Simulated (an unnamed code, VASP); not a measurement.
# Cross-check of LaMnO3 between VASP and the unnamed code, part 2 of 2

Wanted: the spread between two codes on one cell, functional and k mesh.

VASP 6.6.1 and the unnamed code.

So far. Step 2 (VASP: single point, PBE, DFT+U): The run ends at a pressure of 10.93 GPa, with forces up to 0.28 eV/Å.

In doubt: warnings of the run leave room for a lower electronic state, so energies may not be the lowest and differences between runs may mislead.

### 3. The unnamed code: single point, PBE, DFT+U

Level of this step: the unnamed code beside VASP: Kohn-Sham DFT, plane waves, PBE, DFT+U (unnamed code).

The unnamed code runs on its default PAW (the set named soft_2) files.

The same cell, functional, mesh and smearing now go to the unnamed code, which takes its cutoff from its data sets.

The input, input.yaml:

```yaml
crystal:
  lattice:
    - [2.7504, 1.5879441804, 4.4253333333]
    - [-2.7504, 1.5879441804, 4.4253333333]
    - [0.0, -3.1758883608, 4.4253333333]
  atoms:
    - { symbol: La, position: [0.75, 0.75, 0.75] }
    - { symbol: La, position: [0.25, 0.25, 0.25] }
    - { symbol: Mn, position: [0.0, 0.0, 0.0], spin: 4.5 }
    - { symbol: Mn, position: [0.5, 0.5, 0.5], spin: -4.5 }
    - { symbol: O, position: [0.8067, 0.6933, 0.25] }
    - { symbol: O, position: [0.25, 0.8067, 0.6933] }
    - { symbol: O, position: [0.6933, 0.25, 0.8067] }
    - { symbol: O, position: [0.1933, 0.3067, 0.75] }
    - { symbol: O, position: [0.75, 0.1933, 0.3067] }
    - { symbol: O, position: [0.3067, 0.75, 0.1933] }
hamiltonian:
  xc: pbe
  pseudopotentials: { kind: paw }
  hubbard: { sites: [{ species: Mn, l: d, u_eff: 4.0 }] }
magnetization:
  spin_polarized: true
kpoints:
  mp_grid: { grid: [8, 8, 8] }
scf:
  occupations: { method: fermi_dirac, width: 0.05 }
  n_extra_bands: 12
output:
  forces: true
  stress: true
  eigenvalues: true
```

Command:

```console
$ dft run input.yaml --threads 8 --pin off --max-ram 18432MiB --backend cpu --events-out ev --progress --plain --runs-dir out
```

Numbers of over 12 decimals in the logs are rounded to 6 here.

The log of the run:

```text
La: projections on atomic orbitals take those of the free atom [Kr 4d10] 4f0 5s2 5p6 5d1 6s2, of charge +0.00 (hamiltonian.pseudopotentials.projection_atoms); the dataset's partial waves leave at most 1.9e-5 of an orbital's norm unspanned inside its sphere
Mn: projections on atomic orbitals take those of the free atom [Ne] 3s2 3p6 3d5 4s2, of charge +0.00 (hamiltonian.pseudopotentials.projection_atoms); the dataset's partial waves leave at most 9.0e-7 of an orbital's norm unspanned inside its sphere
O: projections on atomic orbitals take those of the free atom [He] 2s2 2p4, of charge +0.00 (hamiltonian.pseudopotentials.projection_atoms); the dataset's partial waves leave at most 1.9e-8 of an orbital's norm unspanned inside its sphere
scf.n_extra_bands = 12 over 44 filled bands (N_el = 88.0): the run solves 56 bands
Engine: dft, aarch64-unknown-linux-gnu
Pseudopotentials: kind: paw
Pseudopotential: La, paw, valence charge 11, recommended cutoff 420 eV (normal), La.paw
Pseudopotential: Mn, paw, valence charge 15, recommended cutoff 420 eV (normal), Mn.paw
Pseudopotential: O, paw, valence charge 6, recommended cutoff 420 eV (normal), O.paw
Functional definition: PBE
  parameter kappa = 0.804
  parameter beta = 0.066725
  exchange = pbe_x(kappa = kappa, mu = beta*pi^2/3)
  correlation = pbe_c(beta = beta)
Crystal: 10 atoms, lattice volume = 115.965 Å³
Basis set: ecut = 420 eV, 2253 PW (Γ), exchange–correlation on 80×80×80 points (8 copies of the dense FFT grid, shifted against one another)
Bands: 56, of which v1, the nominal top of the filled ones, is band 44 counted from 1 (43 counted from 0)
Symmetry: 6 space group operations
Space group: R-3 (ITA 148), of the structure as read, at distance tolerance 4.9e-5 Å
Magnetic group: BNS 167.107 (UNI 1337), of the structure as read, at distance tolerance 4.9e-5 Å
k-points: 90 of 512
Non-local potential: La, projectors of the file, l = 0: 3, l = 1: 2, l = 2: 2, l = 3: 3
Non-local potential: Mn, projectors of the file, l = 0: 3, l = 1: 2, l = 2: 3, l = 3: 1
Non-local potential: O, projectors of the file, l = 0: 2, l = 1: 2, l = 2: 1
PAW form: soft (Blöchl's): semilocal exchange-correlation on the pseudo side does not see the compensation charge
PAW one-centre angular grid: La, 590 points (default); XC on 64 Gauss nodes
PAW one-centre angular grid: Mn, 590 points (default); XC on 64 Gauss nodes
PAW one-centre angular grid: O, 110 points (default); XC on 64 Gauss nodes
Initial density: superposition of atomic densities (chi_scale 0.1, normalization cell, long waves kept (reshape's long-wave potential 0.00 eV rms))
Starting moments: Σ|m| = 9 μB on 2 of 10 sites
Starting magnetic order: altermagnet, g-wave, bulk spin-momentum locking; spin-degenerate planes through Γ normal to [0 1 -1], [1 -1 0], [1 0 -1] of the run's lattice
Initial wavefunctions: pseudopotential atomic-orbital guess
Functional: x = pbe(κ = 0.804, μ = 0.219515), c = pbe(β = 0.066725)
SCF iter   1: F=—  HF=-23709.496114 eV  |F-HF|=—  |Δ(HF+E_count)|=         —  Δρ=5.35e-2 (↑5.35e-2 ↓5.35e-2)  dr2=1.00e1  dr2_m=1.86e-1  M=0.000 μB ∫|m|=8.235 μB  β_m=0.30  ethr=3.10e-3  ⟨swp⟩=4.0  Hψ=32510  notcnv=0  defer=1
preconditioner: auto → Kerker (q_TF=auto, 2.606 Å⁻¹)  [metal: Δε(μ)=0.004 eV  Ē_g=10.496 eV  σ=0.050 eV  W_gap=0.02  n_scr=26 (ndim 8)  ℏωp=28.4 eV  f_vac=0.000  D(μ)=4.85/eV (n_scr^D=50)]
spin=Collinear: Kerker preconditioning applied to the charge; magnetization (m = ρ↑ − ρ↓) channel mixes plain (no charge-response kernel on spin).
SCF iter   2: F=—  HF=-23708.093475 eV  |F-HF|=—  |Δ(HF+E_count)|=    1.40e0  Δρ=1.93e-2 (↑1.93e-2 ↓1.93e-2)  dr2=1.14e0  dr2_m=7.74e-2  M=0.000 μB ∫|m|=8.212 μB  β_m=0.30  ethr=3.10e-3  ⟨swp⟩=3.0  Hψ=22280  notcnv=0  defer=394
SCF iter   3: F=—  HF=-23708.253874 eV  |F-HF|=—  |Δ(HF+E_count)|=   1.60e-1  Δρ=1.32e-2 (↑1.32e-2 ↓1.32e-2)  dr2=4.32e-1  dr2_m=6.21e-2  M=-0.000 μB ∫|m|=8.136 μB  β_m=0.30  ethr=1.30e-3  ⟨swp⟩=2.5  Hψ=14056  notcnv=0  defer=458
SCF iter   4: F=—  HF=-23708.444486 eV  |F-HF|=—  |Δ(HF+E_count)|=   1.91e-1  Δρ=7.20e-3 (↑7.20e-3 ↓7.20e-3)  dr2=3.09e-2  dr2_m=4.41e-2  M=0.000 μB ∫|m|=8.070 μB  β_m=0.30  ethr=4.91e-4  ⟨swp⟩=5.0  Hψ=22706  notcnv=0  defer=458
SCF iter   5: F=—  HF=-23708.521130 eV  |F-HF|=—  |Δ(HF+E_count)|=   7.66e-2  Δρ=5.82e-3 (↑5.82e-3 ↓5.82e-3)  dr2=1.24e-2  dr2_m=3.14e-2  M=-0.000 μB ∫|m|=8.024 μB  β_m=0.30  ethr=3.51e-5  ⟨swp⟩=2.3  Hψ=14323  notcnv=0  defer=660
SCF iter   6: F=—  HF=-23708.568566 eV  |F-HF|=—  |Δ(HF+E_count)|=   4.74e-2  Δρ=4.50e-3 (↑4.49e-3 ↓4.50e-3)  dr2=1.64e-3  dr2_m=2.06e-2  M=0.000 μB ∫|m|=7.986 μB  β_m=0.30  ethr=1.41e-5  ⟨swp⟩=3.2  Hψ=20264  notcnv=0  defer=694
SCF iter   7: F=—  HF=-23708.596066 eV  |F-HF|=—  |Δ(HF+E_count)|=   2.75e-2  Δρ=4.00e-3 (↑4.00e-3 ↓3.98e-3)  dr2=5.22e-4  dr2_m=1.68e-2  M=-0.000 μB ∫|m|=7.951 μB  β_m=0.30  ethr=1.86e-6  ⟨swp⟩=2.3  Hψ=18340  notcnv=0  defer=696
SCF iter   8: F=—  HF=-23708.613330 eV  |F-HF|=—  |Δ(HF+E_count)|=   1.73e-2  Δρ=3.39e-3 (↑3.35e-3 ↓3.39e-3)  dr2=1.25e-4  dr2_m=1.20e-2  M=0.001 μB ∫|m|=7.924 μB  β_m=0.30  ethr=5.93e-7  ⟨swp⟩=2.9  Hψ=19537  notcnv=0  defer=696
[...]
iter 1 solved again at ethr=3.49e-12 eV; its pass at ethr=3.10e-3 eV (dr2=3.07e-9 eV) is discarded
SCF iter   1: F=—  HF=-23708.876571 eV  |F-HF|=—  |Δ(HF+E_count)|=         —  Δρ=1.61e-6 (↑1.43e-6 ↓1.61e-6)  dr2=3.07e-9  dr2_m=1.21e-9  M=-0.000 μB ∫|m|=7.716 μB  β_m=0.30  ethr=3.49e-12  ⟨swp⟩=3.0  Hψ=115328  notcnv=0  defer=83
preconditioner: auto → Resta (q_TF=auto, 2.606 Å⁻¹)  ε∞=7.3  [insulator: Δε(μ)=0.209 eV  Ē_g=11.350 eV  σ=0.050 eV  W_gap=0.78  n_scr=26 (ndim 8)  ℏωp=28.4 eV  f_vac=0.000  D(μ)=0.08/eV (n_scr^D=0)  ε∞_Penn≈7.3]
spin=Collinear: Resta preconditioning applied to the charge; magnetization (m = ρ↑ − ρ↓) channel mixes plain (no charge-response kernel on spin).
SCF iter   2: F=-23708.876571 eV  HF=-23708.876571 eV  |F-HF|=1.04e-9  |Δ(HF+E_count)|=  6.08e-10  Δρ=1.44e-6 (↑1.22e-6 ↓1.44e-6)  dr2=1.35e-9  dr2_m=1.14e-9  M=-0.000 μB ∫|m|=7.716 μB  ethr=3.49e-12  ⟨swp⟩=12.8  Hψ=146823  notcnv=0
SCF 3 converged in 2 iterations: F = -23708.876571 eV  dr2 = 1.35e-9
iter 1 solved again at ethr=1.54e-12 eV; its pass at ethr=1.14e-6 eV (dr2=1.35e-9 eV) is discarded
SCF iter   1: F=—  HF=-23708.876571 eV  |F-HF|=—  |Δ(HF+E_count)|=         —  Δρ=1.44e-6 (↑1.22e-6 ↓1.44e-6)  dr2=1.35e-9  dr2_m=1.14e-9  M=-0.000 μB ∫|m|=7.716 μB  ethr=1.54e-12  ⟨swp⟩=1.0  Hψ=117247  notcnv=0
spin=Collinear: Resta preconditioning applied to the charge; magnetization (m = ρ↑ − ρ↓) channel mixes plain (no charge-response kernel on spin).
SCF iter   2: F=—  HF=-23708.876573 eV  |F-HF|=—  |Δ(HF+E_count)|=   2.12e-6  Δρ=6.33e-5 (↑6.33e-5 ↓5.54e-5)  dr2=1.22e-5  dr2_m=1.36e-7  M=-0.000 μB ∫|m|=7.716 μB  ethr=1.14e-6  ⟨swp⟩=2.0  Hψ=93324  notcnv=0
SCF iter   3: F=—  HF=-23708.876571 eV  |F-HF|=—  |Δ(HF+E_count)|=   2.30e-6  Δρ=9.43e-6 (↑8.57e-6 ↓9.43e-6)  dr2=3.38e-7  dr2_m=2.82e-8  M=0.000 μB ∫|m|=7.716 μB  ethr=1.66e-8  ⟨swp⟩=2.0  Hψ=64333  notcnv=0
SCF iter   4: F=-23708.876571 eV  HF=-23708.876571 eV  |F-HF|=7.41e-9  |Δ(HF+E_count)|=   8.50e-8  Δρ=1.92e-6 (↑1.92e-6 ↓1.77e-6)  dr2=1.02e-8  dr2_m=7.18e-10  M=0.000 μB ∫|m|=7.716 μB  ethr=1.14e-10  ⟨swp⟩=2.0  Hψ=80104  notcnv=0
an SCF along what the orbitals of the run's state read of its open shells (or to have them read: on a GPU, or by another smearing), with 4 of the crystal's symmetry operations given up (260 k-points in place of 90), reached no lower state that the run goes on to. This is no proof of a minimum
WARN: an SCF from ferromagnetic starting moments (0.00, 0.00, -4.50, -4.50, 0.00, 0.00, 0.00, 0.00, 0.00, 0.00 Bohr magnetons, atom by atom) was not made, by what the run has read of turns of its moments that order reads lower: the deck asks for what bars it, or types moments that do (magnetization.spin_polarized, in the input reference, names some of the keys), or the run goes by scf.lower_state_search: light, the default, which as a rule tries one only behind a close that has lost an order of both signs, or on which an open d or half-filled 4f shell of a PAW file has lost a moment that was set nearer to Hund's than to what is left; [rest of the remark cut]
SCF converged after 2 iterations
Stability not told: the SCF's own minimisation came to no verdict on its close; the lowest value that the minimisation read is 4.6e-2 (residual 1.3e-3): no lower mode is shown, and none is ruled out
Magnetization: -0.0000 μB (44.0000 up, 44.0000 down)
Absolute magnetization: 7.7192 μB (∫|ρ↑−ρ↓|, with the PAW one-centre terms)
Spin contamination: 3.9902 ħ² per cell (⟨S²⟩ above its minimum at these occupations)
Per-site moments (μB) at R_I (Å): [(-6.83426901399064e-8, 1.005883), (-6.834269015429627e-8, 1.005883), (3.206801, 0.808628), (-3.206810, 0.808628), (5.3985892785694507e-5, 0.808628), (0.063193, 0.808628), (-0.063243, 0.808628), (5.3985892785722804e-5, 0.808628), (0.063193, 0.808628), (-0.063243, 0.808628)]
Free energy (F): -23708.876571 eV
Harris-Foulkes:  -23708.876571 eV  (|F-HF|=1.04e-9)
Internal energy: -23708.875507 eV  (E = F + TS)
E sigma→0 (E₀):  -23708.876039 eV
Entropy (-TS):   -0.001064 eV (-0.106 meV/atom)
Fermi energy:    14.289694 eV
--- Per-component energies (eV) ---
  E_band       = -389.859698
  E_kinetic    = 2042.647832
  E_local      = -6807.044044  (includes V_loc(G=0)·N_el)
  E_nonlocal   = 971.585584
  E_hartree    = 2754.222278
  E_xc         = -952.465831
  E_vxc        = -1156.191449  (∫ρ·V_xc dr)
  E_hubbard    = 3.537052  (on-site DFT+U / exact-exchange correction)
  E_vhub       = -13.273907  (the Hubbard potential's part of the band-sum identity)
  E_paw        = -14382.436662  (= ΣΔE_a)
  E_vpaw       = -936.040932  (= ΣTr[D̂ρ^β])
  E_aug_tail   = 0.014510  (compensation charges beyond the density's cutoff)
  E_ewald      = -7338.936227
  E_smearing   = -0.001064  (= −TS)
  E_closure    = -0.000000  (closes the sum)
  Σ components = -23708.876571   (vs F -23708.876571, Δ=0.00e0)
--- Forces (eV/Å), atoms counted from 1 ---
  atom   1  La     0.00380525    -0.00000063    -0.00000041
  atom   2  La    -0.00380525     0.00000063     0.00000041
  atom   3  Mn     0.00000000     0.00000000     0.00000000
  atom   4  Mn     0.00000000     0.00000000     0.00000000
  atom   5  O      0.31638337    -0.00141090    -0.00097010
  atom   6  O      1.32432951     1.11455814    -1.17242830
  atom   7  O      1.32555759    -1.11525911     1.17339974
  atom   8  O     -0.31638337     0.00141090     0.00097010
  atom   9  O     -1.32432951    -1.11455814     1.17242830
  atom  10  O     -1.32555759     1.11525911    -1.17339974
  max |Σ_I F_I| component: 0.00e0 eV/Å
--- Stress (GPa, compression-positive) ---
        7.899173      -0.002676      -0.001123
       -0.002676      14.954594      -1.832820
       -0.001123      -1.832822      10.873465
  P = ⅓ Tr σ = 11.2424 GPa (112.424 kbar)
--- Band table (eV; the first three rows and the last of 520) ---
  k-point 0 ↑: bands = [... 40 lower, 11.8767, 11.9092, 12.0764, 13.0944, 14.5380, 16.4390, 16.4437, 16.5394, ... 8 higher]
  k-point 1 ↑: bands = [... 40 lower, 11.7879, 11.8411, 11.9839, 13.2757, 14.6438, 16.4799, 16.4971, 16.5640, ... 8 higher]
  k-point 2 ↑: bands = [... 40 lower, 11.6947, 11.7519, 11.8817, 13.6262, 14.9009, 16.4579, 16.5868, 16.6546, ... 8 higher]
  k-point 259 ↓: bands = [... 40 lower, 11.4479, 11.6298, 11.7119, 14.0079, 15.1401, 16.5025, 16.5874, 16.6426, ... 8 higher]
Occupation matrices written to <dir>
```

It took 12 min on 8 threads of Arm Neoverse N1, shared host; peak memory 9 GiB; 1.6 h of CPU time.

Reading the cycles: dr2 is the Hartree energy of the density residual (eV), the measure of convergence; HF is the Harris–Foulkes estimate of the energy, which meets the free energy F at convergence.

The run ends at a pressure of 11.24 GPa, with forces up to 2.1 eV/Å.

### 4. Differences

Known differences besides the PAW data sets themselves: U acts on the PAW sphere in VASP and on atomic orbitals in the unnamed code, so only states and trends compare; the data sets hold 88 valence electrons in the unnamed code (default PAW (the set named soft_2) files) and 84 in VASP; the cutoff is 420 eV in the unnamed code and 480 eV in VASP (PREC = Normal); site moments are counted in spheres of each program's own size. Total energies have different zeros and are not compared.

Both answers:

```tsv
quantity	unnamed code	VASP	difference
pressure (GPa)	11.24	10.93	+0.32
gap on the k mesh (eV)	0.209	0.000	+0.209
moment on Mn4 (μB)	-3.21	-3.71	+0.50
moment on Mn3 (μB)	3.21	3.71	-0.50
moment on O6 (μB)	0.06	0.00	+0.06
moment on O7 (μB)	-0.06	0.00	-0.06
```

Forces (eV/Å; atoms numbered as in POSCAR):

```tsv
atom	unnamed code x, y, z	VASP x, y, z
La1	0.004, 0.000, 0.000	0.000, 0.000, 0.000
La2	-0.004, 0.000, 0.000	0.000, 0.000, 0.000
Mn3	0.000, 0.000, 0.000	0.000, 0.000, 0.000
Mn4	0.000, 0.000, 0.000	0.000, 0.000, 0.000
O5	0.316, -0.001, -0.001	0.284, 0.000, 0.000
O6	1.324, 1.115, -1.172	-0.142, 0.246, 0.000
O7	1.326, -1.115, 1.173	-0.142, -0.246, 0.000
O8	-0.316, 0.001, 0.001	-0.284, 0.000, 0.000
O9	-1.324, -1.115, 1.172	0.142, -0.246, 0.000
O10	-1.326, 1.115, -1.173	0.142, 0.246, 0.000
```

The forces differ by 756 meV/Å r.m.s., which is 594.9 % of the r.m.s. force of 0.13 eV/Å (both taken over all components). On this mesh VASP finds no gap and the other program does. The unnamed code's pressure holds a Pulay correction of 0.63 GPa; VASP's holds none.

### 5. Results

```yaml
difference_in_moment_on_mn4_single_point_pbe_dft_u: 0.50 μB
```

The difference in moment on Mn4 is 0.50 μB (single point, PBE, DFT+U). How closely two codes agree says nothing of how well the functional describes the real material.

[Lines on the potential files, build, host, timing and source positions are cut from VASP's logs without a mark.]

[Logs are printed without paths, hosts, clocks, repeated set-up lines and the standing remarks that a program may print on its own settings, such as how far it seeks lower states.]

[Hosts, paths, dates, database ids (printed as entryN), source tags and the programs' standing remarks are cut or masked in the printed files.]
